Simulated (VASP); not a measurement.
# MgSe, density of states: which settings are enough?

MgSe, Fm-3m (no. 225), 2 atoms in the cell. PBE; PAW potentials Se, Mg (PBE set). VASP 6.6.1.

Wanted: density of states by 0.5 eV bins within 8 %; centre of the states within 12 eV below the valence top within 0.03 eV.

What the run is for: density of states; Accuracy asked: standard; k mesh of the density: 7 × 7 × 7.

POSCAR:
```
MgSe
1.0
    0.0000000000      2.7255000000      2.7255000000
    2.7255000000      0.0000000000      2.7255000000
    2.7255000000      2.7255000000      0.0000000000
Se Mg
1 1
Direct
    0.5000000000      0.5000000000      0.5000000000
    0.0000000000      0.0000000000      0.0000000000
```

The series start from Plane-wave cutoff (eV): 240; k-point mesh: 12 × 12 × 12; Energy points (NEDOS): 2001; Occupations for the DOS: ISMEAR=-5; Electronic threshold (eV): 1e-6; Precision mode (PREC): Accurate. Each series keeps the choices made before it, and each single choice may use up half of a tolerance. Times cover all steps of a run.

## Plane-wave cutoff (eV)

| Plane-wave cutoff (eV) | Density of states by 0.5 eV bins, largest deviation against the largest value | Centre of the states within 12 eV below the valence top (eV) | Time (s) |
|---|---|---|---|
| 170 | 7.5 % | -4.025 | 5.6 |
| 210 | 0.13 % | -4.064 | 7.4 |
| 240 | 0.11 % | -4.069 | 8.6 |
| 270 | 0.077 % | -4.075 | 12 |
| 340 | 0.011 % | -4.076 | 12 |
| 420 (reference) | 0 % | -4.076 | 19 |

Chosen: 210, the loosest value from which every tighter one stays within half of the tolerance.

## k-point mesh

| k-point mesh | Density of states by 0.5 eV bins, largest deviation against the largest value | Centre of the states within 12 eV below the valence top (eV) | Time (s) |
|---|---|---|---|
| 5 × 5 × 5 | 21 % | -4.091 | 4.5 |
| 6 × 6 × 6 | 14 % | -4.074 | 4.8 |
| 8 × 8 × 8 | 8.1 % | -4.072 | 5.4 |
| 10 × 10 × 10 | 4.3 % | -4.072 | 6.2 |
| 12 × 12 × 12 | 2.9 % | -4.064 | 7.4 |
| 14 × 14 × 14 | 1.8 % | -4.070 | 8.7 |
| 17 × 17 × 17 | 0.72 % | -4.060 | 12 |
| 20 × 20 × 20 (reference) | 0 % | -4.063 | 16 |

Chosen: 12 × 12 × 12.

## Energy points (NEDOS)

| Energy points (NEDOS) | Density of states by 0.5 eV bins, largest deviation against the largest value | Centre of the states within 12 eV below the valence top (eV) | Time (s) |
|---|---|---|---|
| 301 | 1.8 % | -4.163 | 7.1 |
| 501 | 0.61 % | -4.087 | 7.1 |
| 1001 | 0.18 % | -4.059 | 7.1 |
| 2001 | 0.13 % | -4.064 | 7.4 |
| 4001 (reference) | 0 % | -4.067 | 8.0 |

Chosen: 1001.

## Occupations for the DOS

| Occupations for the DOS | Density of states by 0.5 eV bins, largest deviation against the largest value | Centre of the states within 12 eV below the valence top (eV) | Time (s) |
|---|---|---|---|
| ISMEAR=-5 | 0 % | -4.059 | 7.1 |
| ISMEAR=-4 | 0 % | -4.059 | 7.6 |
| ISMEAR=0 SIGMA=0.05 | 6.5 % | -4.053 | 7.5 |
| ISMEAR=0 SIGMA=0.1 | 5.5 % | -4.060 | 7.4 |
| ISMEAR=-15 SIGMA=0.025 | 0 % | -4.059 | 7.5 |

Chosen: ISMEAR=-5; no other choice that stays within half of the tolerance saves 30 % of the time.

## Electronic threshold (eV)

| Electronic threshold (eV) | Density of states by 0.5 eV bins, largest deviation against the largest value | Centre of the states within 12 eV below the valence top (eV) | Time (s) |
|---|---|---|---|
| 0.001 | 0.82 % | -4.061 | 6.4 |
| 0.0001 | 0.11 % | -4.058 | 7.0 |
| 1e-5 | 0.11 % | -4.058 | 7.2 |
| 1e-6 (reference) | 0 % | -4.059 | 7.1 |

Chosen: 0.001.

## Precision mode (PREC)

| Precision mode (PREC) | Density of states by 0.5 eV bins, largest deviation against the largest value | Centre of the states within 12 eV below the valence top (eV) | Time (s) |
|---|---|---|---|
| Normal | 0.011 % | -4.062 | 4.6 |
| Accurate (reference) | 0 % | -4.061 | 6.4 |

Chosen: Normal.

## All choices together

| Input | Density of states by 0.5 eV bins, largest deviation against the largest value | Centre of the states within 12 eV below the valence top (eV) | Time (s) |
|---|---|---|---|
| defaults for smearing, thresholds and mesh (naive) | 76 % | -4.118 | 4.4 |
| chosen settings | 2.8 % | -4.062 | 4.6 |
| reference settings throughout | 0 % | -4.079 | 48 |

The tolerance is met.

## The input

INCAR.step1:
```
SYSTEM = MgSe
ALGO = Normal
EDIFF = 0.001
EFERMI = MIDGAP
ENCUT = 210
GGA = PE
GGA_COMPAT = .FALSE.
ISMEAR = 0
LASPH = .TRUE.
LCHARG = .TRUE.
LREAL = .FALSE.
LWAVE = .FALSE.
NBANDS = 20
NELM = 120
PREC = Normal
SIGMA = 0.03
```

INCAR.step2, as INCAR.step1 but for:
```
- ISMEAR = 0
- LCHARG = .TRUE.
- SIGMA = 0.03
+ EMAX = 12.2329
+ EMIN = -12.7671
+ ICHARG = 11
+ ISMEAR = -5
+ LCHARG = .FALSE.
+ LORBIT = 11
+ NEDOS = 1001
```

KPOINTS.step1:
```
k-points
0
Gamma
  7 7 7
```

KPOINTS.step2:
```
Automatic mesh
0
Gamma
  12 12 12
  0 0 0
```

Commands (each step's output is kept before the next begins):
```
cat potpaw_PBE.64/Se/POTCAR potpaw_PBE.64/Mg/POTCAR > POTCAR
cp INCAR.step1 INCAR
cp KPOINTS.step1 KPOINTS
mpirun -np 1 vasp_std > vasp.out
cp INCAR.step2 INCAR
cp KPOINTS.step2 KPOINTS
mpirun -np 1 vasp_std > vasp.out
```

Limits: The window of 12 eV cuts through a band, so the centre of the states depends on that edge.

The chosen input took VASP 6.6.1 4.6 s on 1 core (AMD EPYC 9R45 (Zen 5)), a shared host.

## An input that fails: tetrahedra on too few k points

VASP's message: IBZKPT: tetrahedron method fails for NKPT<4. NKPT = 1.

k mesh: 12 × 12 × 12 becomes 1 × 1 × 1.

Changes against the starting input:
```
(step 2)
- NELM = 120
+ NELM = 87
```
